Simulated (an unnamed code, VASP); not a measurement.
# TiNi: VASP beside the unnamed code, part 2 of 2

Aim: how closely do two programs agree when they are given the same cell, functional and k mesh? The cell is taken from a series of VASP runs on this material, whose earlier steps may have relaxed, scaled or displaced it; both programs get it as it stands.

VASP 6.6.1 and the unnamed code.

So far: The structure; the unnamed code: relaxation of cell and atoms, LDA.

## Step 3: VASP: relaxation of cell and atoms, LDA

Level of this step: LDA, spin-polarised from a ferromagnetic start; plane waves and PAW (Ni, Ti_sv) (VASP).

The same cell, functional (in two slightly different forms), mesh and smearing now go to VASP, with its own data sets and cutoff.

Lines of VASP's logs that name or quote its potential files are left out.

Input file INCAR:

```
SYSTEM = TiNi
PREC = Accurate
ENCUT = 450
EDIFF = 1E-06
NELM = 100
ISMEAR = 1
SIGMA = 0.1
LREAL = .FALSE.
ALGO = Normal
GGA = CA
NBANDS = 18
ISPIN = 2
MAGMOM = 1 1
LMAXMIX = 4
LORBIT = 11
LWAVE = .FALSE.
LCHARG = .FALSE.
KPAR = 2
IBRION = 2
NSW = 50
ISIF = 3
EDIFFG = -0.01
```

Input file POSCAR:

```
TiNi
1.0
    2.9372708168      0.0000000000      0.0000000000
    0.0000000000      2.9372708168      0.0000000000
    0.0000000000      0.0000000000      2.9372708168
Ni Ti
1 1
Direct
    0.0000000000      0.0000000000      0.0000000000
    0.5000000000      0.5000000000      0.5000000000
```

Input file KPOINTS:

```
Automatic mesh
0
Gamma
10 10 10
0 0 0
```

The projector-augmented-wave data sets are Ni and Ti_sv (LDA family, release 64).

Started as:

```
$ mpirun -np 2 vasp_std
```

Numbers of over 12 decimals in the logs are rounded to 6 here.

The log of the run:

```text
[banner, memory and clock lines left out]
running    2 mpi-ranks, on    1 nodes
 distrk:  each k-point on    1 cores,    2 groups
 distr:  one band on    1 cores,    1 groups

 POSCAR found type information on POSCAR NiTi
 POSCAR found :  2 types and       2 ions
 LDA part: xc-table for (Slater(with rela. corr.)+CA(PZ))
 , standard interpolation
 POSCAR, INCAR and KPOINTS ok, starting setup
 FFT: planning ... GRIDC
 FFT: planning ... GRID_SOFT
 FFT: planning ... GRID
 WAVECAR not read
 entering main loop
       N       E                     dE             d eps       ncg     rms          rms(c)
DAV:   1     0.160864649870E+03    0.16086E+03   -0.10134E+04  4176   0.147E+03
DAV:   2    -0.426265237168E+01   -0.16513E+03   -0.16062E+03  4076   0.341E+02
DAV:   3    -0.174412814620E+02   -0.13179E+02   -0.12950E+02  6284   0.942E+01
DAV:   4    -0.179694404830E+02   -0.52816E+00   -0.52225E+00  4810   0.153E+01
DAV:   5    -0.179856549533E+02   -0.16214E-01   -0.16206E-01  4972   0.266E+00    0.152E+01
DAV:   6    -0.165790933210E+02    0.14066E+01   -0.12860E+01  4500   0.542E+01    0.800E+00
DAV:   7    -0.171812738108E+02   -0.60218E+00   -0.11640E+01  5014   0.448E+01    0.152E+01
DAV:   8    -0.158963973570E+02    0.12849E+01   -0.79617E+00  5004   0.305E+01    0.176E+00
DAV:   9    -0.158960678769E+02    0.32948E-03   -0.19063E-01  5784   0.525E+00    0.143E+00
DAV:  10    -0.158942506895E+02    0.18172E-02   -0.21795E-02  4976   0.170E+00    0.826E-01
DAV:  11    -0.158906213026E+02    0.36294E-02   -0.72016E-03  5532   0.110E+00    0.293E-01
DAV:  12    -0.158901610275E+02    0.46028E-03   -0.15167E-03  5986   0.423E-01    0.970E-02
DAV:  13    -0.158901040332E+02    0.56994E-04   -0.24820E-04  5896   0.165E-01    0.215E-02
DAV:  14    -0.158900998578E+02    0.41754E-05   -0.13527E-05  4318   0.444E-02    0.171E-02
DAV:  15    -0.158900986681E+02    0.11897E-05   -0.40143E-07  2448   0.735E-03    0.116E-02
DAV:  16    -0.158900975858E+02    0.10823E-05   -0.17839E-06  2548   0.143E-02    0.347E-03
DAV:  17    -0.158900975544E+02    0.31378E-07   -0.28566E-07  2084   0.532E-03
   1 F= -.15890098E+02 E0= -.15890055E+02  d E =-.158901E+02  mag=    -0.0000
 curvature:   0.00 expect dE= 0.000E+00 dE for cont linesearch  0.000E+00
 trial: gam= 0.00000 g(F)=  0.000E+00 g(S)=  0.963E-04 ort = 0.000E+00 (trialstep = 0.100E+01)
 search vector abs. value=  0.963E-04
 bond charge predicted
       N       E                     dE             d eps       ncg     rms          rms(c)
DAV:   1    -0.158928569206E+02   -0.27593E-02   -0.41390E-02  4608   0.290E+00    0.495E-01
DAV:   2    -0.158968730272E+02   -0.40161E-02   -0.48999E-02  4288   0.321E+00    0.844E-01
DAV:   3    -0.158902519186E+02    0.66211E-02   -0.30346E-02  5052   0.250E+00    0.155E-01
DAV:   4    -0.158900505423E+02    0.20138E-03   -0.68608E-04  5984   0.299E-01    0.488E-02
DAV:   5    -0.158900582325E+02   -0.76901E-05   -0.88268E-05  5438   0.522E-02    0.319E-02
DAV:   6    -0.158900758905E+02   -0.17658E-04   -0.42323E-05  6336   0.428E-02    0.936E-03
DAV:   7    -0.158900772428E+02   -0.13523E-05   -0.49718E-06  4498   0.168E-02    0.184E-03
DAV:   8    -0.158900772926E+02   -0.49780E-07   -0.29771E-07  2306   0.424E-03
   2 F= -.15890077E+02 E0= -.15890043E+02  d E =0.202618E-04  mag=     0.0000
 trial-energy change:    0.000020  1 .order    0.000013   -0.000096    0.000122
 step:   0.3933(harm=  0.4402)  dis= 0.00000  next Energy=   -15.890116 (dE=-0.185E-04)
 bond charge predicted
       N       E                     dE             d eps       ncg     rms          rms(c)
DAV:   1    -0.158911342292E+02   -0.10570E-02   -0.15261E-02  4576   0.176E+00    0.299E-01
DAV:   2    -0.158925791791E+02   -0.14449E-02   -0.17960E-02  4288   0.193E+00    0.518E-01
DAV:   3    -0.158901871396E+02    0.23920E-02   -0.11473E-02  5108   0.151E+00    0.976E-02
DAV:   4    -0.158901064386E+02    0.80701E-04   -0.26054E-04  5980   0.186E-01    0.323E-02
DAV:   5    -0.158901079223E+02   -0.14838E-05   -0.34248E-05  5524   0.338E-02    0.197E-02
DAV:   6    -0.158901142818E+02   -0.63595E-05   -0.14018E-05  5972   0.230E-02    0.748E-03
DAV:   7    -0.158901147749E+02   -0.49310E-06   -0.22710E-06  3784   0.131E-02
   3 F= -.15890115E+02 E0= -.15890075E+02  d E =-.172205E-04  mag=     0.0000
 curvature:  -0.22 expect dE=-0.539E-06 dE for cont linesearch -0.539E-06
 trial: gam= 0.00000 g(F)=  0.322E-65 g(S)=  0.247E-05 ort =-0.154E-04 (trialstep = 0.879E+00)
 search vector abs. value=  0.247E-05
 reached required accuracy - stopping structural energy minimisation
```

Parts of OUTCAR (step 3):

```text
ion  position               nearest neighbor table
   1  0.000  0.000  0.000-   2 2.54   2 2.54   2 2.54   2 2.54   2 2.54   2 2.54   2 2.54   2 2.54

  LATTYP: Found a simple cubic cell.
 ALAT       =     2.9372708168

 Subroutine GETGRP returns: Found 48 space group operations
 (whereof 48 operations were pure point group operations)

The static configuration has the point symmetry O_h .

 Found     56 irreducible k-points:

   k-points           NKPTS =     56   k-points in BZ     NKDIM =     56   number of bands    NBANDS=     18

   dimension x,y,z NGX =    20 NGY =   20 NGZ =   20
   dimension x,y,z NGXF=    40 NGYF=   40 NGZF=   40

   ENCUT  =  450.0 eV  33.07 Ry    5.75 a.u.   5.08  5.08  5.08*2*pi/ulx,y,z

   NELECT =      22.0000    total number of electrons

 k-points in reciprocal lattice and weights: Automatic mesh
   0.00000000  0.00000000  0.00000000       0.001
   0.10000000  0.00000000  0.00000000       0.006
   0.20000000  0.00000000  0.00000000       0.006
   0.30000000  0.00000000  0.00000000       0.006
   0.40000000  0.00000000  0.00000000       0.006
   0.50000000  0.00000000  0.00000000       0.003
   0.10000000  0.10000000  0.00000000       0.012
   0.20000000  0.10000000  0.00000000       0.024
   0.30000000  0.10000000  0.00000000       0.024
[...]
0.50000000  0.50000000  0.40000000       0.006
   0.50000000  0.50000000  0.50000000       0.001

 average (electrostatic) potential at core
       1 -81.5314       2 -70.9340

 E-fermi :  10.0834

 spin component 1
 k-point     1 :       0.0000    0.0000    0.0000
  band No.  band energies     occupation
    ...
      6       5.8493      1.00000
      7       5.8493      1.00000
      8       7.8942      1.00000
      9       7.8942      1.00000
     10       7.8942      1.00000
     11      10.4971     -0.00000
     12      10.4971     -0.00000
     13      12.8122      0.00000
     14      12.8122      0.00000
     15      12.8122      0.00000
    ...

 k-point     2 :       0.1000    0.0000    0.0000
  band No.  band energies     occupation
    ...
      6       5.9330      1.00000
      7       5.9401      1.00000
      8       7.8804      1.00000
      9       7.8804      1.00000
     10       7.9233      1.00000
     11      10.4069     -0.00002
     12      10.5330     -0.00000
     13      12.5357      0.00000
     14      12.5357      0.00000
     15      12.7760      0.00000
    ...

 k-point     3 :       0.2000    0.0000    0.0000
  band No.  band energies     occupation
    ...
      6       6.1681      1.00000
      7       6.1719      1.00000
      8       7.8482      1.00000
      9       7.8482      1.00000
     10       8.0020      1.00000
     11      10.1497      0.05365
     12      10.5755     -0.00000
     13      11.9215     -0.00000
     14      11.9215     -0.00000
     15      12.6793      0.00000
    ...

 k-point     4 :       0.3000    0.0000    0.0000
  band No.  band energies     occupation
    ...
      7       6.5238      1.00000
      8       7.8161      1.00000
      9       7.8161      1.00000
     10       8.1041      1.00000
     11       9.7718      1.00005
     12      10.3937     -0.00005
     13      11.2930     -0.00000
     14      11.2930     -0.00000
     15      12.5547      0.00000
     16      14.9458      0.00000
    ...

 k-point     5 :       0.4000    0.0000    0.0000
  band No.  band energies     occupation
    ...
      8       7.7978      1.00000
      9       7.7978      1.00000
     10       8.1911      1.00000
     11       9.3821      1.00000
     12       9.8230      1.00072
     13      10.8472     -0.00000
     14      10.8472     -0.00000
     15      12.4495      0.00000
     16      14.2548      0.00000
     17      24.3389      0.00000
    ...

 k-point     6 :       0.5000    0.0000    0.0000
  band No.  band energies     occupation
    ...
      8       7.7929      1.00000
      9       7.7929      1.00000
     10       8.2256      1.00000
     11       9.1963      1.00000
     12       9.4472      1.00000
     13      10.6868     -0.00000
     14      10.6868     -0.00000
     15      12.4081      0.00000
     16      14.1199      0.00000
     17      24.4271      0.00000
    ...

  Total        0.0058378      0.0058378      0.0058378      0.0000000      0.0000000      0.0000000
  in kB        0.3694666      0.3694666      0.3694666      0.0000000      0.0000000      0.0000000
  external PRESSURE =       0.3694666 kB  Pullay stress =       0.0000000 kB

  energy-cutoff  :      450.00
  volume of cell :       25.32
      direct lattice vectors                 reciprocal lattice vectors
     2.936254379 -0.000000000 -0.000000000     0.340569948  0.000000000 -0.000000000
    -0.000000000  2.936254379 -0.000000000     0.000000000  0.340569948  0.000000000
     0.000000000 -0.000000000  2.936254379     0.000000000  0.000000000  0.340569948

 POSITION                                       TOTAL-FORCE (eV/Angst)
 -----------------------------------------------------------------------------------
      0.00000      0.00000      0.00000         0.000000      0.000000      0.000000
      1.46813      1.46813      1.46813        -0.000000     -0.000000      0.000000
 -----------------------------------------------------------------------------------
    total drift:                               -0.000000      0.000000      0.000000

  FREE ENERGIE OF THE ION-ELECTRON SYSTEM (eV)
  ---------------------------------------------------
  free  energy   TOTEN  =       -15.8901147749 eV

  energy  without entropy=      -15.8899966745  energy(sigma->0) =      -15.89007541

 reached required accuracy - stopping structural energy minimisation

 total charge
# of ion       s       p       d       tot
------------------------------------------
    1        0.612   0.513   8.356   9.480
    2        2.253   6.183   1.920  10.356
--------------------------------------------------
tot          2.865   6.695  10.276  19.836

 magnetization (x)
# of ion       s       p       d       tot
------------------------------------------
    1        0.000   0.000   0.000   0.000
    2        0.000   0.000   0.000   0.000
--------------------------------------------------
tot          0.000   0.000   0.000   0.000

[... 1 further part left out ...]
```

## Step 4: Differences

Known differences besides the potentials themselves: the two LDA forms differ slightly; both relaxations stop at a tolerance, which leaves soft axes loose, and VASP keeps its plane-wave basis; the data sets hold 30 valence electrons in the unnamed code (default PAW (the set named soft_2) files) and 22 in VASP; the cutoff is 420 eV in the unnamed code and 450 eV in VASP; VASP's log shows a relativistic correction to its local exchange, the unnamed code's none; the unnamed code adds a Pulay correction to the stress that steers its cell, VASP none. Total energies have different zeros and are not compared.

Both answers:

```
                                         quantity  unnamed  VASP  difference
                                      volume (Å³)   25.35  25.32     +0.13 %
edge a after relaxation, in the typed setting (Å)   2.938  2.936     +0.04 %
```

The walks stopped with 0.01 GPa left in the unnamed code and 0.04 GPa in VASP; each walk ends within a tolerance, so the volume difference is uncertain by about these residues over the bulk modulus, most in soft cells.

## Step 5: unnamed code: relaxation of cell and atoms, RPBE

The relaxed volume is the usual yardstick between codes: its relative difference is about their pressure difference at one cell divided by the bulk modulus. The cell compared in this pair holds 27.94 Å³, against 25.34 Å³ for the pair before.

The cell is taken from a series of VASP runs on this material, whose earlier steps may have relaxed, scaled or displaced it; both programs get it as it stands.

Input file input.yaml:

```yaml
crystal:
  lattice:
    - [3.0343723679, 0.0, 0.0]
    - [0.0, 3.0343723679, 0.0]
    - [0.0, 0.0, 3.0343723679]
  atoms:
    - { symbol: Ni, position: [0.0, 0.0, 0.0], spin: 1.0 }
    - { symbol: Ti, position: [0.5, 0.5, 0.5], spin: 1.0 }
hamiltonian:
  xc: rpbe
  pseudopotentials: { kind: paw }
magnetization:
  spin_polarized: true
kpoints:
  mp_grid: { grid: [10, 10, 10] }
scf:
  occupations: { method: methfessel_paxton, width: 0.1 }
relax:
  f_tol: 0.01
  max_steps: 60
  cell: { stress_tol: 0.05 }
output:
  forces: true
  stress: true
```

Started as:

```
$ dft run input.yaml --threads 4 --pin off --max-ram 9216MiB --backend cpu --events-out ev --progress --plain --runs-dir out
```

The log of the run:

```text
[...]
Crystal: 2 atoms, lattice volume = 27.939 Å³
Basis set: ecut = 420 eV, 515 PW (Γ), exchange–correlation on 48×48×48 points (8 copies of the dense FFT grid, shifted against one another)
Bands: 20, of which v1, the nominal top of the filled ones, is band 15 counted from 1 (14 counted from 0)
Symmetry: 48 space group operations
[...]
-0.000000      -0.024401      -0.000000
        0.000000      -0.000000      -0.024401
  P = ⅓ Tr σ = -0.0244 GPa (-0.244 kbar)
--- Relaxed structure (2 steps of the walk, 2 accepted, 1 SCFs on fresh bases) ---
[...]
cell:  # Å, volume = 28.0112 Å³
    - [3.036995, 0, 0]
    - [0, 3.036995, 0.0]
    - [0, 0.0, 3.036995]
  atoms:
    - { symbol: Ni, position: [0, 0, 0] }
    - { symbol: Ti, position: [0.5, 0.5, 0.5] }
[key lines of the parts left out:]
SCF converged after 6 iterations
Magnetization: -0.0000 μB (15.0000 up, 15.0000 down)
Free energy (F): -8349.482294 eV
Fermi energy:    15.717944 eV
```

It took 4.1 s on 4 threads of Arm Neoverse V2, shared host; peak memory 0.36 GiB; 14 s of CPU time.

## Step 6: VASP: relaxation of cell and atoms, RPBE

The same cell, functional, mesh and smearing now go to VASP, with its own data sets and cutoff.

Edit INCAR of step 3 so:

```diff
@@ -9,3 +9,3 @@
 ALGO = Normal
-GGA = CA
+GGA = RP
 NBANDS = 18
```

Input file POSCAR:

```
TiNi
1.0
    3.0343723679      0.0000000000      0.0000000000
    0.0000000000      3.0343723679      0.0000000000
    0.0000000000      0.0000000000      3.0343723679
Ni Ti
1 1
Direct
    0.0000000000      0.0000000000      0.0000000000
    0.5000000000      0.5000000000      0.5000000000
```

KPOINTS is that of step 3.

The projector-augmented-wave data sets are Ni and Ti_sv (PBE family, release 64).

Started as:

```
$ mpirun -np 2 vasp_std
```

The log of the run:

```text
[banner, memory and clock lines left out]
running    2 mpi-ranks, on    1 nodes
[...]
|                                                                             |
|               ----> ADVICE to this user running VASP <----                  |
|                                                                             |
|     You enforced a specific xc type in the INCAR file but a different       |
|     [... a line on the potential file left out ...]
|     I HOPE YOU KNOW WHAT YOU ARE DOING!                                     |
|                                                                             |

 LDA part: xc-table for (Slater+PW92), standard interpolation
 POSCAR, INCAR and KPOINTS ok, starting setup
[...]
entering main loop
       N       E                     dE             d eps       ncg     rms          rms(c)
DAV:   1     0.163441207729E+03    0.16344E+03   -0.10180E+04  4088   0.144E+03
DAV:   2    -0.932459305237E+00   -0.16437E+03   -0.16010E+03  4100   0.341E+02
DAV:   3    -0.145252043609E+02   -0.13593E+02   -0.13406E+02  6330   0.940E+01
DAV:   4    -0.150671543176E+02   -0.54195E+00   -0.53724E+00  4844   0.157E+01
[...]
DAV:  15    -0.130878136694E+02    0.11943E-05   -0.17727E-06  3448   0.138E-02    0.245E-02
DAV:  16    -0.130878095712E+02    0.40981E-05   -0.81405E-06  4422   0.303E-02    0.828E-03
DAV:  17    -0.130878093574E+02    0.21389E-06   -0.15767E-06  2322   0.120E-02
   1 F= -.13087809E+02 E0= -.13087757E+02  d E =-.130878E+02  mag=    -0.0004
[...]
reached required accuracy - stopping structural energy minimisation
```

Parts of OUTCAR (step 6):

```text
  Total        0.0058470      0.0058470      0.0058470      0.0000000      0.0000000     -0.0000000
  in kB        0.3353017      0.3353017      0.3353017      0.0000000      0.0000000     -0.0000000
  external PRESSURE =       0.3353017 kB  Pullay stress =       0.0000000 kB

 POSITION                                       TOTAL-FORCE (eV/Angst)
 -----------------------------------------------------------------------------------
      0.00000      0.00000      0.00000         0.000000      0.000000      0.000000
      1.51719      1.51719      1.51719         0.000000      0.000000      0.000000
 -----------------------------------------------------------------------------------
    total drift:                                0.000000      0.000000     -0.000000

  FREE ENERGIE OF THE ION-ELECTRON SYSTEM (eV)
  ---------------------------------------------------
  free  energy   TOTEN  =       -13.0878093574 eV

  energy  without entropy=      -13.0876535779  energy(sigma->0) =      -13.08775743

 magnetization (x)
# of ion       s       p       d       tot
------------------------------------------
    1        0.000  -0.000  -0.000  -0.000
    2       -0.000  -0.000  -0.000  -0.000
--------------------------------------------------
tot         -0.000  -0.000  -0.000  -0.000

[... 2 parts as in an earlier step ...]

[... 2 further parts left out ...]
[key lines of the parts left out:]
E-fermi :   9.2157
```

## Step 7: Side by side

What differs besides the data sets and the points named for the pairs above, as far as they apply: the unnamed code makes its cores anew for this functional, VASP keeps those of its PBE data sets; VASP leaves aspherical gradient terms in its spheres out (LASPH is not set), the unnamed code keeps them. Total energies have different zeros and are not compared.

Both answers:

```
                                         quantity  unnamed  VASP  difference
                                      volume (Å³)   28.01  27.94     +0.26 %
edge a after relaxation, in the typed setting (Å)   3.037  3.034     +0.09 %
```

The walks stopped with -0.02 GPa left in the unnamed code and 0.03 GPa in VASP; each walk ends within a tolerance, so the volume difference is uncertain by about these residues over the bulk modulus, most in soft cells.

## Step 8: Outcome

- difference in volume (relaxation of cell and atoms, LDA): 0.13 %
- difference in volume (relaxation of cell and atoms, RPBE): 0.26 %

What this shows: The difference in volume is 0.26 % (relaxation of cell and atoms, RPBE), within the 1.2 % picked in this series as the mark of a large difference, as far as the stopping tolerances let one tell. Such differences can come from data sets, numerical settings and the points named under the comparisons, not from the functional's error against experiment.

[Lines on the potential files, build, host, timing and source positions are cut from VASP's logs without a mark.]

[Logs are printed without paths, hosts, clocks, repeated set-up lines and the standing remarks that a program may print on its own settings, such as how far it seeks lower states.]

[Hosts, paths, dates, database ids (printed as entryN), source tags and the programs' standing remarks are cut or masked in the printed files.]
